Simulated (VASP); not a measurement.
# K3Ba (Pm-3m) in VASP: further runs, part 2 of 2

VASP 6.6.1. Earlier steps stand in the parts before.

## (5) Single point, PBEsol

INCAR

```
ALGO = Normal
EDIFF = 1E-6
ENCUT = 500
GGA = PS
GGA_COMPAT = False
ISIF = 2
ISMEAR = 1
LASPH = True
LCHARG = True
LELF = True
LREAL = False
LVHAR = True
LWAVE = False
NBANDS = 26
NELM = 120
PREC = Accurate
SIGMA = 0.1
```

KPOINTS

```
k-points
0
Gamma
  3 3 3
```

POSCAR

```
K3Ba
1.0
    6.5628970000      0.0000000000      0.0000000000
    0.0000000000      6.5628970000      0.0000000000
    0.0000000000      0.0000000000      6.5628970000
K Ba
3 1
Direct
    0.0000000000      0.5000000000      0.5000000000
    0.5000000000      0.0000000000      0.5000000000
    0.5000000000      0.5000000000      0.0000000000
    0.0000000000      0.0000000000      0.0000000000
```

Potentials or basis: VASP PAW PBE potentials, release 64 (K_sv, Ba_sv).

Launch:

```
> cat potpaw_PBE.64/K_sv/POTCAR potpaw_PBE.64/Ba_sv/POTCAR > POTCAR
> mpirun -np 1 vasp_std > vasp.out
```

OUTCAR:

```text
EDIFF = 1E-6
   ENCUT = 500
   GGA = PS
   ISIF = 2
   ISMEAR = 1
   LASPH = True
   LREAL = False
   NELM = 120
   PREC = Accurate

 ion  position               nearest neighbor table
   1  0.000  0.500  0.500-
   2  0.500  0.000  0.500-
   3  0.500  0.500  0.000-
   4  0.000  0.000  0.000-

  LATTYP: Found a simple cubic cell.
 ALAT       =     6.5628970000

  Lattice vectors:

 A1 = (   6.5628970000,   0.0000000000,   0.0000000000)
 A2 = (   0.0000000000,   6.5628970000,   0.0000000000)
 A3 = (   0.0000000000,   0.0000000000,   6.5628970000)

Analysis of symmetry for initial positions (statically):
=====================================================================
 Subroutine PRICEL returns:
 Original cell was already a primitive cell.

 Routine SETGRP: Setting up the symmetry group for a
 simple cubic supercell.

 Subroutine GETGRP returns: Found 48 space group operations
 (whereof 48 operations were pure point group operations)
 out of a pool of 48 trial point group operations.

The static configuration has the point symmetry O_h .

Analysis of symmetry for dynamics (positions and initial velocities):
=====================================================================
 Subroutine PRICEL returns:
 Original cell was already a primitive cell.

 Routine SETGRP: Setting up the symmetry group for a
 simple cubic supercell.

 Subroutine GETGRP returns: Found 48 space group operations
 (whereof 48 operations were pure point group operations)
 out of a pool of 48 trial point group operations.

The dynamic configuration has the point symmetry O_h .

 Subroutine INISYM returns: Found 48 space group operations
 (whereof 48 operations are pure point group operations),
 and found     1 'primitive' translations

----------------------------------------------------------------------------------------

                                     Primitive cell

  volume of cell :     282.6746

  direct lattice vectors                    reciprocal lattice vectors
     6.562897000  0.000000000  0.000000000     0.152371735  0.000000000  0.000000000
     0.000000000  6.562897000  0.000000000     0.000000000  0.152371735  0.000000000
     0.000000000  0.000000000  6.562897000     0.000000000  0.000000000  0.152371735

  length of vectors
     6.562897000  6.562897000  6.562897000     0.152371735  0.152371735  0.152371735

  position of ions in fractional coordinates (direct lattice)
     0.000000000  0.500000000  0.500000000
     0.500000000  0.000000000  0.500000000
     0.500000000  0.500000000  0.000000000
     0.000000000  0.000000000  0.000000000

  ion indices of the primitive-cell ions
   primitive index   ion index
                 1           1
                 2           2
                 3           3
                 4           4

----------------------------------------------------------------------------------------

 KPOINTS: k-points

Automatic generation of k-mesh.
 Grid dimensions read from file:
 generate k-points for:    3    3    3

 Generating k-lattice:

  Cartesian coordinates                     Fractional coordinates (reciprocal lattice)
     0.050790578  0.000000000  0.000000000     0.333333333  0.000000000  0.000000000
     0.000000000  0.050790578  0.000000000     0.000000000  0.333333333  0.000000000
     0.000000000  0.000000000  0.050790578     0.000000000  0.000000000  0.333333333

  Length of vectors
     0.050790578  0.050790578  0.050790578

  Shift w.r.t. Gamma in fractional coordinates (k-lattice)
     0.000000000  0.000000000  0.000000000

 Subroutine IBZKPT returns following result:
 ===========================================

 Found      4 irreducible k-points:

 Following reciprocal coordinates:
            Coordinates               Weight
  0.000000  0.000000  0.000000      1.000000
  0.333333  0.000000  0.000000      6.000000
  0.333333  0.333333  0.000000     12.000000
  0.333333  0.333333  0.333333      8.000000
   k-points           NKPTS =      4   k-points in BZ     NKDIM =      4   number of bands    NBANDS=     26
   number of dos      NEDOS =    301   number of ions     NIONS =      4
   total plane-waves  NPLWV = 110592
   dimension x,y,z NGX =    48 NGY =   48 NGZ =   48
   dimension x,y,z NGXF=    96 NGYF=   96 NGZF=   96
   ions per type =               3   1
   NGX,Y,Z   is equivalent  to a cutoff of  12.16, 12.16, 12.16 a.u.
   NGXF,Y,Z  is equivalent  to a cutoff of  24.32, 24.32, 24.32 a.u.
 SYSTEM =  unknown system
   PREC   = accura    normal or accurate (medium, high low for compatibility)
   ISTART =      0    job   : 0-new  1-cont  2-samecut
   ICHARG =      2    charge: 1-file 2-atom 10-const
   ISPIN  =      1    spin polarized calculation?
   LNONCOLLINEAR =      F non collinear calculations
   LSORBIT =      F    spin-orbit coupling
   LASPH  =      T    aspherical Exc in radial PAW
   ENCUT  =  500.0 eV  36.75 Ry    6.06 a.u.  11.97 11.97 11.97*2*pi/ulx,y,z
   NELM   =    120;   NELMIN=  2; NELMDL= -5     # of ELM steps
   EDIFF  = 0.1E-05   stopping-criterion for ELM
   LREAL  =      F    real-space projection
   EDIFFG = 0.1E-04   stopping-criterion for IOM
   NSW    =      0    number of steps for IOM
   IBRION =     -1    ionic relax: 0-MD 1-quasi-New 2-CG
   NFREE  =      0    steps in history (QN), initial steepest desc. (CG)
   ISIF   =      2    stress and relaxation
   ISYM   =      2    0-nonsym 1-usesym 2-fastsym
   POTIM  = 0.5000    time-step for ionic-motion
   TEBEG  =    0.0;   TEEND  =   0.0 temperature during run
   PSTRESS=    0.0 pullay stress
   NELECT =      37.0000    total number of electrons
   NUPDOWN=      -1.0000    fix difference up-down
   EMIN   =  10.00;   EMAX   =-10.00  energy-range for DOS
   EFERMI =   0.00;   METHOD = LEGACY
   ISMEAR =     1;   SIGMA  =   0.10  broadening in eV -4-tet -1-fermi 0-gaus
   EFERMI_NEDOS =   21; number of points for ismear=-14 and -15
   IALGO  =     38    algorithm
   IMIX   =      4    mixing-type and parameters
     AMIX     =   0.40;   BMIX     =  1.00
     AMIX_MAG =   1.60;   BMIX_MAG =  1.00
  volume/ion in A,a.u.               =      70.67       476.90
  Fermi-wavevector in a.u.,A,eV,Ry     =   0.831215  1.570768  9.400506  0.690918
  Thomas-Fermi vector in A             =   1.944064
   LORBIT       =      0    0 simple, 1 ext, 2 COOP (PROOUT), +10 PAW based schemes
   GGA     = PS    functional components
   LHFCALC =     F    Hartree Fock is set to
   AEXX    =    0.0000 exact exchange contribution
   IVDW    =     0    specifies the selected vdW correction
   LEPSILON=     F    determine dielectric tensor
   LRPA    =     F    only Hartree local field effects (RPA)
 non-spin polarized calculation
 Methfessel and Paxton  Order N= 1 SIGMA  =   0.10
  energy-cutoff  :      500.00
  volume of cell :      282.67
 maximum number of plane-waves:      7183
 NGX is ok and might be reduce to    48
   NGX = 23   NGY = 23   NGZ = 23

 number of electron      37.0000007 magnetization

 Free energy of the ion-electron system (eV)
  ---------------------------------------------------
  ext. energy  EPLUGINS =         0.00000000
  ---------------------------------------------------
  free energy    TOTEN  =        -4.95589190 eV

  energy without entropy =       -4.93745140  energy(sigma->0) =       -4.94974507

 E-fermi :   0.1208     XC(G=0):  -6.1667

 val. band max:       -0.0145861929   @ k =   0.3333   0.3333   0.0000
 cond. band min:       0.1257292744   @ k =   0.3333   0.3333   0.3333
 fundamental gap:      0.1403154673
 Fermi energy:         0.1207643481

 k-point     1 :       0.0000    0.0000    0.0000
  band No.  band energies     occupation
      1     -31.4240      2.00000
      2     -31.4193      2.00000
      3     -31.4193      2.00000
      4     -29.6865      2.00000
      5     -15.0110      2.00000
      6     -15.0110      2.00000
[... 18 lines left out ...]
     25       1.6851     -0.00000
     26       1.6851     -0.00000

 k-point     2 :       0.3333    0.0000    0.0000
  band No.  band energies     occupation
      1     -31.4230      2.00000
      2     -31.4203      2.00000
      3     -31.4193      2.00000
      4     -29.6865      2.00000
      5     -14.9997      2.00000
      6     -14.9997      2.00000
[... 18 lines left out ...]
     25       1.9506     -0.00000
     26       2.1592      0.00000

 k-point     3 :       0.3333    0.3333    0.0000
  band No.  band energies     occupation
      1     -31.4222      2.00000
      2     -31.4204      2.00000
      3     -31.4199      2.00000
      4     -29.6865      2.00000
      5     -15.0013      2.00000
      6     -14.9900      2.00000
[... 18 lines left out ...]
     25       2.0620     -0.00000
     26       2.2872      0.00000

 k-point     4 :       0.3333    0.3333    0.3333
  band No.  band energies     occupation
      1     -31.4216      2.00000
      2     -31.4204      2.00000
      3     -31.4204      2.00000
      4     -29.6865      2.00000
      5     -15.0151      2.00000
      6     -15.0015      2.00000
[... 18 lines left out ...]
     25       1.9633     -0.00000
     26       1.9633     -0.00000

------------------------ aborting loop because EDIFF is reached ----------------------------------------

  FORCE on cell =-STRESS in cart. coord.  units (eV):
  Direction    XX          YY          ZZ          XY          YZ          ZX
  --------------------------------------------------------------------------------------
  -------------------------------------------------------------------------------------
  Total       -0.1370200     -0.1370200     -0.1370200     -0.0000000     -0.0000000     -0.0000000
  in kB       -0.7766185     -0.7766185     -0.7766185     -0.0000000     -0.0000000     -0.0000000
  external PRESSURE =      -0.7766185 kB  Pullay stress =       0.0000000 kB

 VOLUME and BASIS-vectors are now :
 -----------------------------------------------------------------------------
  energy-cutoff  :      500.00
  volume of cell :      282.67
      direct lattice vectors                 reciprocal lattice vectors
     6.562897000  0.000000000  0.000000000     0.152371735  0.000000000  0.000000000
     0.000000000  6.562897000  0.000000000     0.000000000  0.152371735  0.000000000
     0.000000000  0.000000000  6.562897000     0.000000000  0.000000000  0.152371735

 POSITION                                       TOTAL-FORCE (eV/Angst)
 -----------------------------------------------------------------------------------
      0.00000      3.28145      3.28145         0.000000      0.000000      0.000000
      3.28145      0.00000      3.28145         0.000000      0.000000      0.000000
      3.28145      3.28145      0.00000         0.000000      0.000000      0.000000
      0.00000      0.00000      0.00000         0.000000      0.000000      0.000000
 -----------------------------------------------------------------------------------
    total drift:                                0.000000     -0.000000     -0.000000

  FREE ENERGIE OF THE ION-ELECTRON SYSTEM (eV)
  ---------------------------------------------------
  free  energy   TOTEN  =        -4.9558919035 eV

  energy  without entropy=       -4.9374513990  energy(sigma->0) =       -4.94974507
```

OSZICAR:

```text
N       E                     dE             d eps       ncg     rms          rms(c)
DAV:   1     0.263462207189E+03    0.26346E+03   -0.14660E+04   208   0.109E+03
DAV:   2     0.160909527001E+02   -0.24737E+03   -0.24377E+03   280   0.300E+02
DAV:   3    -0.399286233329E+01   -0.20084E+02   -0.20015E+02   328   0.658E+01
DAV:   4    -0.491783030846E+01   -0.92497E+00   -0.91627E+00   284   0.128E+01
DAV:   5    -0.496518342827E+01   -0.47353E-01   -0.47327E-01   316   0.232E+00    0.387E+00
DAV:   6    -0.495535986200E+01    0.98236E-02   -0.35291E-02   282   0.108E+00    0.257E+00
DAV:   7    -0.495628503067E+01   -0.92517E-03   -0.57119E-02   276   0.121E+00    0.228E-01
DAV:   8    -0.495587001557E+01    0.41502E-03   -0.94267E-03   274   0.506E-01    0.866E-02
DAV:   9    -0.495587467944E+01   -0.46639E-05   -0.43595E-04   266   0.838E-02    0.445E-02
DAV:  10    -0.495588854164E+01   -0.13862E-04   -0.57796E-05   276   0.405E-02    0.101E-02
DAV:  11    -0.495589295709E+01   -0.44154E-05   -0.12903E-05   242   0.189E-02    0.621E-03
DAV:  12    -0.495589173686E+01    0.12202E-05   -0.19660E-06   166   0.762E-03    0.157E-03
DAV:  13    -0.495589190347E+01   -0.16661E-06   -0.19181E-07   110   0.277E-03
   1 F= -.49558919E+01 E0= -.49497451E+01  d E =-.184405E-01
```

stdout:

```text
POSCAR found type information on POSCAR K Ba
 POSCAR found :  2 types and       4 ions
 scaLAPACK will be used
 -----------------------------------------------------------------------------
|                                                                             |
|                                                                             |
|     You enforced a specific xc type in the INCAR file but a different       |
|     I HOPE YOU KNOW WHAT YOU ARE DOING!                                     |
|                                                                             |
 -----------------------------------------------------------------------------

 LDA part: xc-table for (Slater+PW92), standard interpolation
 POSCAR, INCAR and KPOINTS ok, starting setup
 FFT: planning ... GRIDC
 FFT: planning ... GRID_SOFT
 FFT: planning ... GRID
 WAVECAR not read
 entering main loop
```

It took 32 s on 1 thread of Intel Xeon 8481C, shared host; peak memory 0.32 GiB.

Results:

* Free energy: -4.9559 eV
* Pressure: -0.1 GPa
* Band gap on the k mesh: zero (an odd number of electrons rules out a gap without spin polarisation)

Caveat: the PAW data sets were made with another functional, which shifts forces and pressure a little; spin-orbit coupling is left out, which moves the levels of the heavy elements.

The gap in the log of VASP goes by the Fermi energy; the results here count the filled bands.